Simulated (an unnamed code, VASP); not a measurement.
# Sb2Ru in two plane-wave programs, part 2 of 2

Aim: how closely do two programs agree when they are given the same cell, functional and k mesh?

VASP 6.6.1 and the unnamed code.

So far. Step 2 (VASP: band structure, LDA): Spin-orbit coupling is off here; with elements this heavy it splits and shifts levels by tenths of an eV or more. At this level the cell is under a tension of 2.4 GPa, so at these settings it is away from equilibrium.

**6. The unnamed code: band structure, PBEsol**

Level of this step: the unnamed code beside VASP: Kohn-Sham DFT, plane waves, PBEsol (unnamed code).

Levels along a path test the potential and the projectors away from the mesh points.

The input, input.yaml:

```yaml
crystal:
  lattice:
    - [5.9514, 0.0, 0.0]
    - [0.0, 6.6743, 0.0]
    - [0.0, 0.0, 3.179]
  atoms:
    - { symbol: Sb, position: [0.1812, 0.359, 0.0] }
    - { symbol: Sb, position: [0.8188, 0.641, 0.0] }
    - { symbol: Sb, position: [0.6812, 0.141, 0.5] }
    - { symbol: Sb, position: [0.3188, 0.859, 0.5] }
    - { symbol: Ru, position: [0.0, 0.0, 0.0] }
    - { symbol: Ru, position: [0.5, 0.5, 0.5] }
hamiltonian:
  xc: pbesol
  pseudopotentials: { kind: paw }
kpoints:
  mp_grid: { grid: [3, 2, 4] }
  band_path:
    path:
      - [0.0, 0.0, 0.0]
      - [0.0, 0.0, 0.2]
      - [0.0, 0.0, 0.43333]
      - [0.1, 0.0, 0.5]
      - [0.33333, 0.0, 0.5]
      - [0.5, 0.0, 0.5]
      - [0.5, 0.0, 0.26667]
      - [0.5, 0.0, 0.03333]
      - [0.36667, 0.0, 0.0]
      - [0.13333, 0.0, 0.0]
      - [0.0, 0.03333, 0.0]
      - [0.0, 0.26667, 0.0]
      - [0.0, 0.5, 0.0]
      - [0.0, 0.5, 0.16667]
      - [0.0, 0.5, 0.4]
      - [0.06667, 0.5, 0.5]
      - [0.3, 0.5, 0.5]
      - [0.5, 0.5, 0.5]
      - [0.5, 0.5, 0.3]
      - [0.5, 0.5, 0.06667]
      - [0.4, 0.5, 0.0]
      - [0.16667, 0.5, 0.0]
      - [0.5, 0.0, 0.0]
      - [0.5, 0.23333, 0.0]
      - [0.5, 0.46667, 0.0]
      - [0.0, 0.36667, 0.5]
      - [0.0, 0.13333, 0.5]
      - [0.5, 0.03333, 0.5]
      - [0.5, 0.26667, 0.5]
      - [0.5, 0.5, 0.5]
    npoints: 1
scf:
  occupations: { method: gaussian, width: 0.02 }
  n_extra_bands: 9
output:
  forces: true
  stress: true
  eigenvalues: true
  write_density: true
  write_potential: true
  elf: true
  volumetric_format: npy
```

Command:

```
$ dft run input.yaml --threads 4 --pin off --max-ram 9216MiB --backend cpu --events-out ev --progress --plain --runs-dir out
```

Numbers of over 12 decimals in the logs are rounded to 6 here.

What it wrote:

```text
[...]
Crystal: 6 atoms, lattice volume = 126.274 Å³
Basis set: ecut = 420 eV, 2471 PW (Γ), exchange–correlation on 80×90×48 points (8 copies of the dense FFT grid, shifted against one another)
Bands: 55, of which v1, the nominal top of the filled ones, is band 46 counted from 1 (45 counted from 0)
Symmetry: 8 space group operations
[...]
k-points: 12 of 24
[...]
k-point 0: bands = [... 42 lower, 13.2677, 13.7240, 13.7496, 13.7775, 16.1722, 16.8978, 18.0129, 18.4608, ... 5 higher]
  k-point 1: bands = [... 42 lower, 13.0162, 13.3741, 13.4317, 13.5358, 14.4903, 15.5299, 16.1813, 16.8683, ... 5 higher]
  k-point 2: bands = [... 42 lower, 13.0667, 13.0667, 13.7274, 13.7274, 15.0208, 15.0208, 16.3876, 16.3876, ... 5 higher]
  k-point 11: bands = [... 42 lower, 12.8628, 12.8628, 14.2316, 14.2316, 15.0404, 15.0404, 16.7999, 16.7999, ... 5 higher]
[key lines of the parts left out:]
SCF converged after 6 iterations
Free energy (F): -37266.781835 eV
Fermi energy:    14.388429 eV
P = ⅓ Tr σ = -0.2652 GPa (-2.652 kbar)
```

The job ended after 3.2 s (4 threads of Arm Neoverse V1, shared host; peak memory 0.5 GiB; 12 s of CPU time).

**7. VASP: band structure, PBEsol**

The same cell, functional, mesh and smearing now go to VASP, with its own data sets and cutoff.

The input, INCAR:

```
SYSTEM = Sb2Ru
PREC = Accurate
ENCUT = 400
EDIFF = 1E-06
NELM = 100
ISMEAR = 0
SIGMA = 0.02
LREAL = .FALSE.
ALGO = Normal
GGA = PS
NBANDS = 40
LASPH = .TRUE.
LORBIT = 11
LWAVE = .FALSE.
LCHARG = .FALSE.
KPAR = 2
NCORE = 4
```

The input, POSCAR:

```
Sb2Ru
1.0
    5.9514000000      0.0000000000      0.0000000000
    0.0000000000      6.6743000000      0.0000000000
    0.0000000000      0.0000000000      3.1790000000
Sb Ru
4 2
Direct
    0.1812000000      0.3590000000      0.0000000000
    0.8188000000      0.6410000000      0.0000000000
    0.6812000000      0.1410000000      0.5000000000
    0.3188000000      0.8590000000      0.5000000000
    0.0000000000      0.0000000000      0.0000000000
    0.5000000000      0.5000000000      0.5000000000
```

The input, KPOINTS:

```
Automatic mesh
0
Gamma
3 2 4
0 0 0
```

The input, KPOINTS_OPT:

```
Line mode
16
Line-mode
Reciprocal
  0.00000000   0.00000000   0.00000000 GAMMA
  0.00000000   0.00000000   0.50000000 X

  0.00000000   0.00000000   0.50000000 X
  0.50000000   0.00000000   0.50000000 S

  0.50000000   0.00000000   0.50000000 S
  0.50000000   0.00000000   0.00000000 Y

  0.50000000   0.00000000   0.00000000 Y
  0.00000000   0.00000000   0.00000000 GAMMA

  0.00000000   0.00000000   0.00000000 GAMMA
  0.00000000   0.50000000   0.00000000 Z

  0.00000000   0.50000000   0.00000000 Z
  0.00000000   0.50000000   0.50000000 U

  0.00000000   0.50000000   0.50000000 U
  0.50000000   0.50000000   0.50000000 R

  0.50000000   0.50000000   0.50000000 R
  0.50000000   0.50000000   0.00000000 T

  0.50000000   0.50000000   0.00000000 T
  0.00000000   0.50000000   0.00000000 Z

  0.50000000   0.00000000   0.00000000 Y
  0.50000000   0.50000000   0.00000000 T

  0.00000000   0.50000000   0.50000000 U
  0.00000000   0.00000000   0.50000000 X

  0.50000000   0.00000000   0.50000000 S
  0.50000000   0.50000000   0.50000000 R
```

PAW data sets: Sb and Ru_pv (PBE family, release 64).

Command:

```
$ mpirun -np 8 vasp_std
```

What it wrote:

```text
[banner, memory and clock lines left out]
running    8 mpi-ranks, on    1 nodes
[...]
[... a notice as in an earlier step ...]

 LDA part: xc-table for (Slater+PW92), standard interpolation
 POSCAR, INCAR and KPOINTS ok, starting setup
[...]
entering main loop
       N       E                     dE             d eps       ncg     rms          rms(c)
DAV:   1     0.300982140170E+03    0.30098E+03   -0.19582E+04  1112   0.865E+02
DAV:   2    -0.272649474134E+02   -0.32825E+03   -0.31105E+03  1104   0.254E+02
DAV:   3    -0.408729948170E+02   -0.13608E+02   -0.13310E+02  1136   0.515E+01
DAV:   4    -0.410729028720E+02   -0.19991E+00   -0.19969E+00  1144   0.670E+00
[...]
DAV:  11    -0.400494415676E+02    0.52763E-05   -0.11066E-04  1096   0.576E-02    0.281E-02
DAV:  12    -0.400494359828E+02    0.55848E-05   -0.17004E-05  1096   0.219E-02    0.695E-03
DAV:  13    -0.400494358003E+02    0.18242E-06   -0.16460E-06   824   0.545E-03
   1 F= -.40049436E+02 E0= -.40049436E+02  d E =-.165116E-11
 Start KPOINTS_OPT (optional k-point list driver)
k-point batch [1-12\192]
       N       E                     dE             ncg
DAV:   1     0.179992290650E+04   -0.46614E+04     1080
DAV:   2    -0.223888914476E+04   -0.40388E+04     1080
DAV:   3    -0.240133557127E+04   -0.16245E+03     1136
DAV:   4    -0.240390784646E+04   -0.25723E+01     1208
DAV:   5    -0.240397717184E+04   -0.69325E-01     1288
DAV:   6    -0.240398114345E+04   -0.39716E-02     1376
DAV:   7    -0.240398118428E+04   -0.40826E-04     1264
DAV:   8    -0.240398118451E+04   -0.23305E-06      760
[...]
k-point batch [181-192\192]
       N       E                     dE             ncg
DAV:   1     0.139783431572E+04   -0.17649E+05     1152
DAV:   2    -0.221719093877E+04   -0.36150E+04     1072
DAV:   3    -0.237258053898E+04   -0.15539E+03     1176
DAV:   4    -0.237491808215E+04   -0.23375E+01     1088
DAV:   5    -0.237498919660E+04   -0.71114E-01     1360
DAV:   6    -0.237499289270E+04   -0.36961E-02     1208
DAV:   7    -0.237499292291E+04   -0.30203E-04     1280
DAV:   8    -0.237499292317E+04   -0.25957E-06      712
```

From OUTCAR (step 7):

```text
  Total       -0.8906907     -0.8665334      0.5092427      0.0000000      0.0000000      0.0000000
  in kB      -11.3011363    -10.9946273      6.4613018      0.0000000      0.0000000      0.0000000
  external PRESSURE =      -5.2781539 kB  Pullay stress =       0.0000000 kB

 POSITION                                       TOTAL-FORCE (eV/Angst)
 -----------------------------------------------------------------------------------
      1.07839      2.39607      0.00000         0.050746     -0.167720      0.000000
      4.87301      4.27823      0.00000        -0.050746      0.167720     -0.000000
      4.05409      0.94108      1.58950         0.050746      0.167720      0.000000
      1.89731      5.73322      1.58950        -0.050746     -0.167720     -0.000000
      0.00000      0.00000      0.00000         0.000000      0.000000      0.000000
      2.97570      3.33715      1.58950         0.000000      0.000000      0.000000
 -----------------------------------------------------------------------------------
    total drift:                               -0.000000      0.000000     -0.000000

  FREE ENERGIE OF THE ION-ELECTRON SYSTEM (eV)
  ---------------------------------------------------
  free  energy   TOTEN  =       -40.0494358003 eV

  energy  without entropy=      -40.0494358003  energy(sigma->0) =      -40.04943580

[... 2 parts as in an earlier step ...]

[... 1 further part left out ...]
[key lines of the parts left out:]
E-fermi :   9.4288
```

The run ends at a pressure of -0.53 GPa, with forces up to 0.18 eV/Å.

**8. Differences**

The two programs side by side:

| quantity | unnamed code | VASP | difference |
| --- | --- | --- | --- |
| pressure (GPa) | -0.27 | -0.53 | +0.26 |

Forces (eV/Å; atoms numbered as in POSCAR):

```csv
atom,"unnamed code x, y, z","VASP x, y, z"
Sb1,"0.025, -0.138, 0.000","0.051, -0.168, 0.000"
Sb2,"-0.025, 0.138, 0.000","-0.051, 0.168, 0.000"
Sb3,"0.025, 0.138, 0.000","0.051, 0.168, 0.000"
Sb4,"-0.025, -0.138, 0.000","-0.051, -0.168, 0.000"
Ru5,"0.000, 0.000, 0.000","0.000, 0.000, 0.000"
Ru6,"0.000, 0.000, 0.000","0.000, 0.000, 0.000"
```

The forces differ by 18 meV/Å r.m.s., which is 22.4 % of the r.m.s. force of 0.08 eV/Å (both taken over all components). Levels from 3 eV below to 2 eV above the Fermi level differ by 10 meV r.m.s. and 19 meV at most; each VASP level is matched to the nearest of the unnamed code, which flatters the figure a little. The unnamed code's pressure holds a Pulay correction of 0.06 GPa; VASP's holds none.

**9. Further runs**

The difference is large enough to ask for its cause, so further runs change the set-up of one program at a time, as the table lists.

```
                                                           run  r.m.s. force difference (meV/Å)
                                                      as above                               18
cores kept as stored, as VASP does, whose cores stay as stored                               19
                            unnamed's all-electron LAPW method                               19
                      unnamed's larger PAW set (cutoff 840 eV)                               19
                   norm-conserving potentials (cutoff 1143 eV)                               20
```

Wall times of the further runs, in the table's order: the unnamed code 2.9 s, the unnamed code 35 s, the unnamed code 9 s and the unnamed code 12 s, on 4 threads of Arm Neoverse V1, shared host.

**10. VASP: band structure, PBEsol, spin-orbit coupling**

Levels along a path test the potential and the projectors away from the mesh points.

The input, INCAR:

```
SYSTEM = Sb2Ru
PREC = Accurate
ENCUT = 400
EDIFF = 1E-06
NELM = 100
ISMEAR = 0
SIGMA = 0.02
LREAL = .FALSE.
ALGO = Normal
GGA = PS
LNONCOLLINEAR = .TRUE.
MAGMOM = 0 0 0 0 0 0 0 0 0 0 0 0 0 0 0 0 0 0
NBANDS = 60
GGA_COMPAT = .FALSE.
LASPH = .TRUE.
LSORBIT = .TRUE.
LMAXMIX = 4
LORBIT = 11
LWAVE = .FALSE.
LCHARG = .FALSE.
KPAR = 4
NCORE = 2
```

POSCAR is that of step 7.

The input, KPOINTS:

```
Automatic mesh
0
Gamma
3 3 6
0 0 0
```

KPOINTS_OPT is that of step 7.

Command:

```
$ mpirun -np 8 vasp_ncl
```

What it wrote:

```text
[banner, memory and clock lines left out]
running    8 mpi-ranks, on    1 nodes
[...]
[... a notice as in an earlier step ...]

 LDA part: xc-table for (Slater+PW92), standard interpolation
 POSCAR, INCAR and KPOINTS ok, starting setup
[...]
entering main loop
       N       E                     dE             d eps       ncg     rms          rms(c)
DAV:   1     0.347709404713E+03    0.34771E+03   -0.20122E+04  2392   0.117E+03
DAV:   2    -0.172690795652E+02   -0.36498E+03   -0.34994E+03  2264   0.318E+02
DAV:   3    -0.409465901139E+02   -0.23678E+02   -0.22778E+02  2296   0.769E+01
DAV:   4    -0.416327597018E+02   -0.68617E+00   -0.68041E+00  2272   0.127E+01
[...]
DAV:  12    -0.406551185920E+02    0.41653E-05   -0.35279E-05  2232   0.350E-02    0.222E-02
DAV:  13    -0.406551168350E+02    0.17570E-05   -0.78662E-06  2144   0.154E-02    0.611E-03
DAV:  14    -0.406551163055E+02    0.52952E-06   -0.10048E-06  1312   0.516E-03
   1 F= -.40655116E+02 E0= -.40655116E+02  d E =-.643602E-14  mag=    -0.0000    -0.0000    -0.0000
 Start KPOINTS_OPT (optional k-point list driver)
k-point batch [1-16\192]
       N       E                     dE             ncg
DAV:   1     0.302070301507E+04   -0.84182E+04     2400
DAV:   2    -0.280800838863E+04   -0.58287E+04     2268
DAV:   3    -0.315877717764E+04   -0.35077E+03     2292
DAV:   4    -0.317042981428E+04   -0.11653E+02     2264
DAV:   5    -0.317077386283E+04   -0.34405E+00     2684
DAV:   6    -0.317078121468E+04   -0.73518E-02     2372
DAV:   7    -0.317078150743E+04   -0.29276E-03     2752
DAV:   8    -0.317078151309E+04   -0.56569E-05     1904
DAV:   9    -0.317078151335E+04   -0.25518E-06     1416
[...]
k-point batch [177-192\192]
       N       E                     dE             ncg
DAV:   1     0.256699915410E+04   -0.22536E+05     2424
DAV:   2    -0.279556834582E+04   -0.53626E+04     2112
DAV:   3    -0.314900443226E+04   -0.35344E+03     2352
DAV:   4    -0.315800488409E+04   -0.90005E+01     2176
DAV:   5    -0.315826591874E+04   -0.26103E+00     2668
DAV:   6    -0.315827213668E+04   -0.62179E-02     2328
DAV:   7    -0.315827238737E+04   -0.25069E-03     2708
DAV:   8    -0.315827239227E+04   -0.48963E-05     1760
DAV:   9    -0.315827239249E+04   -0.22651E-06     1356
```

Parts of OUTCAR (step 10):

```text
  Total        0.0074249     -0.6116482     -0.2312618      0.0000000      0.0000000      0.0000000
  in kB        0.0942081     -7.7606288     -2.9342637      0.0000000      0.0000000      0.0000000
  external PRESSURE =      -3.5335615 kB  Pullay stress =       0.0000000 kB

 POSITION                                       TOTAL-FORCE (eV/Angst)
 -----------------------------------------------------------------------------------
      1.07839      2.39607      0.00000         0.097768     -0.188844      0.000000
      4.87301      4.27823      0.00000        -0.097768      0.188844      0.000000
      4.05409      0.94108      1.58950         0.097768      0.188844     -0.000000
      1.89731      5.73322      1.58950        -0.097768     -0.188844      0.000000
      0.00000      0.00000      0.00000         0.000000     -0.000000      0.000000
      2.97570      3.33715      1.58950         0.000000     -0.000000      0.000000
 -----------------------------------------------------------------------------------
    total drift:                               -0.000000      0.000000      0.000000

  FREE ENERGIE OF THE ION-ELECTRON SYSTEM (eV)
  ---------------------------------------------------
  free  energy   TOTEN  =       -40.6551163055 eV

  energy  without entropy=      -40.6551163055  energy(sigma->0) =      -40.65511631

 magnetization (x)
# of ion       s       p       d       tot
------------------------------------------
    1        0.000   0.000   0.000   0.000
    2        0.000   0.000   0.000   0.000
    3        0.000   0.000   0.000   0.000
    4        0.000   0.000   0.000   0.000
    5        0.000   0.000   0.000   0.000
    6        0.000   0.000   0.000   0.000
--------------------------------------------------
tot          0.000   0.000   0.000   0.000

 magnetization (y)
# of ion       s       p       d       tot
------------------------------------------
    1        0.000   0.000   0.000   0.000
    2        0.000   0.000   0.000   0.000
    3        0.000   0.000   0.000   0.000
    4        0.000   0.000   0.000   0.000
    5        0.000   0.000   0.000   0.000
    6        0.000   0.000   0.000   0.000
--------------------------------------------------
tot          0.000   0.000   0.000   0.000

 magnetization (z)
# of ion       s       p       d       tot
------------------------------------------
    1        0.000   0.000  -0.000   0.000
    2        0.000   0.000  -0.000   0.000
    3       -0.000  -0.000   0.000  -0.000
    4       -0.000  -0.000   0.000  -0.000
    5        0.000   0.000   0.000   0.000
    6       -0.000  -0.000  -0.000  -0.000
--------------------------------------------------
tot          0.000   0.000  -0.000  -0.000

[... 1 part as in an earlier step ...]

[... 2 further parts left out ...]
[key lines of the parts left out:]
E-fermi :   9.4927
```

The run ends at a pressure of -0.35 GPa, with forces up to 0.21 eV/Å.

**11. The unnamed code: band structure, PBEsol, spin-orbit coupling**

The same cell, functional, mesh and smearing now go to the unnamed code, which takes its cutoff from its data sets.

input.yaml, as its differences from that of step 6:

```diff
@@ -14,5 +14,8 @@
   xc: pbesol
-  pseudopotentials: { kind: paw }
+  pseudopotentials: { kind: paw_fr }
+magnetization:
+  noncollinear: true
+  spin_orbit: true
 kpoints:
-  mp_grid: { grid: [3, 2, 4] }
+  mp_grid: { grid: [3, 3, 6] }
   band_path:
@@ -52,3 +55,3 @@
   occupations: { method: gaussian, width: 0.02 }
-  n_extra_bands: 9
+  n_extra_bands: 18
 output:
@@ -57,5 +60 @@
   eigenvalues: true
-  write_density: true
-  write_potential: true
-  elf: true
-  volumetric_format: npy
```

Command:

```
$ dft run input.yaml --threads 4 --pin off --max-ram 9216MiB --backend cpu --events-out ev --progress --plain --runs-dir out
```

What it wrote:

```text
[...]
non-collinear run that drives no moment, with spin-orbit: no starting moment large enough to seed its density (crystal.atoms[].spin), no starting occupations that ask for one, no magnetisation constraint and no magnetic field, so the semilocal B_xc is pinned to zero
Crystal: 6 atoms, lattice volume = 126.274 Å³
[...]
k-point 1: bands = [... 88 lower, 13.5651, 13.5651, 13.7300, 13.7300, 14.9849, 14.9849, 16.2704, 16.2704, ... 14 higher]
  k-point 2: bands = [... 88 lower, 13.3919, 13.3919, 13.6948, 13.6948, 14.5652, 14.5652, 15.0993, 15.0993, ... 14 higher]
  k-point 15: bands = [... 88 lower, 14.0544, 14.0544, 14.1579, 14.1579, 15.0953, 15.0953, 15.2740, 15.2740, ... 14 higher]
[key lines of the parts left out:]
SCF converged after 8 iterations
Magnetization: |M| = 0.0000 μB,  M = (+0.0000, +0.0000, +0.0000) μB
Free energy (F): -37279.375169 eV
Fermi energy:    14.454114 eV
P = ⅓ Tr σ = -0.1587 GPa (-1.587 kbar)
```

The job ended after 43 s (4 threads; peak memory 1.3 GiB).

**12. Comparison**

What differs besides the data sets and the points named for the pairs above, as far as they apply: spin-orbit coupling enters by fully relativistic files in the unnamed code and inside the spheres in VASP; the data sets hold 92 valence electrons in the unnamed code (fully relativistic PAW (standard-fr) files) and 48 in VASP. Total energies have different zeros and are not compared.

The two programs side by side:

```
      quantity  unnamed  VASP  difference
pressure (GPa)   -0.16  -0.35       +0.19
```

Forces (eV/Å; atoms numbered as in POSCAR):

| atom | unnamed code x, y, z | VASP x, y, z |
| --- | --- | --- |
| Sb1 | 0.071, -0.157, 0.000 | 0.098, -0.189, 0.000 |
| Sb2 | -0.071, 0.157, 0.000 | -0.098, 0.189, 0.000 |
| Sb3 | 0.071, 0.157, 0.000 | 0.098, 0.189, 0.000 |
| Sb4 | -0.071, -0.157, 0.000 | -0.098, -0.189, 0.000 |
| Ru5 | 0.000, 0.000, 0.000 | 0.000, 0.000, 0.000 |
| Ru6 | 0.000, 0.000, 0.000 | 0.000, 0.000, 0.000 |

The forces differ by 20 meV/Å r.m.s., which is 19.5 % of the r.m.s. force of 0.10 eV/Å (both taken over all components). Levels from 3 eV below to 2 eV above the Fermi level differ by 7 meV r.m.s. and 16 meV at most; each VASP level is matched to the nearest of the unnamed code, which flatters the figure a little. The unnamed code's pressure holds a Pulay correction of 0.06 GPa; VASP's holds none.

**13. Looking for the cause**

The difference is large enough to ask for its cause, so further runs change the set-up of one program at a time, as the table lists.

```csv
run,r.m.s. force difference (meV/Å)
as above,20
"cores kept as stored, as VASP does, whose cores stay as stored",20
The unnamed code's larger PAW set (cutoff 840 eV),20
norm-conserving potentials (cutoff 1143 eV),22
```

Wall times of the further runs, in the table's order: the unnamed code 45 s, the unnamed code 2.5 min and the unnamed code 3.2 min, on 4 threads of Arm Neoverse V1, shared host.

**14. Results**

```json
{
  "r.m.s. force difference (band structure, LDA)": "19 meV/Å",
  "r.m.s. force difference (band structure, PBEsol)": "18 meV/Å",
  "r.m.s. force difference (band structure, PBEsol, spin-orbit coupling)": "20 meV/Å"
}
```

In words: The r.m.s. force difference is 20 meV/Å (band structure, PBEsol, spin-orbit coupling), beyond the 12 meV/Å picked in this series as the mark of a large difference. For band structure, LDA: no further run halves the r.m.s. force difference; only the unnamed code's side was varied, and the unnamed code's runs with other potentials lie closer to each other than to VASP, which for this quantity points to VASP's side; this was not tested here. The all-electron run, which needs no data set, lies 19 meV/Å from VASP, against 19 for the unnamed code's PAW result. For band structure, PBEsol: no further run halves the r.m.s. force difference; only the unnamed code's side was varied, and the unnamed code's runs with other potentials lie closer to each other than to VASP, which for this quantity points to VASP's side; this was not tested here. The all-electron run, which needs no data set, lies 19 meV/Å from VASP, against 18 for the unnamed code's PAW result. For band structure, PBEsol, spin-orbit coupling: no further run halves the r.m.s. force difference; only the unnamed code's side was varied, and the unnamed code's runs with other potentials lie closer to each other than to VASP, which for this quantity points to VASP's side; this was not tested here. How closely two codes agree says nothing of how well the functional describes the real material.

[Lines on the potential files, build, host, timing and source positions are cut from VASP's logs without a mark.]

[Logs are printed without paths, hosts, clocks, repeated set-up lines and the standing remarks that a program may print on its own settings, such as how far it seeks lower states.]

[Hosts, paths, dates, database ids (printed as entryN), source tags and the programs' standing remarks are cut or masked in the printed files.]
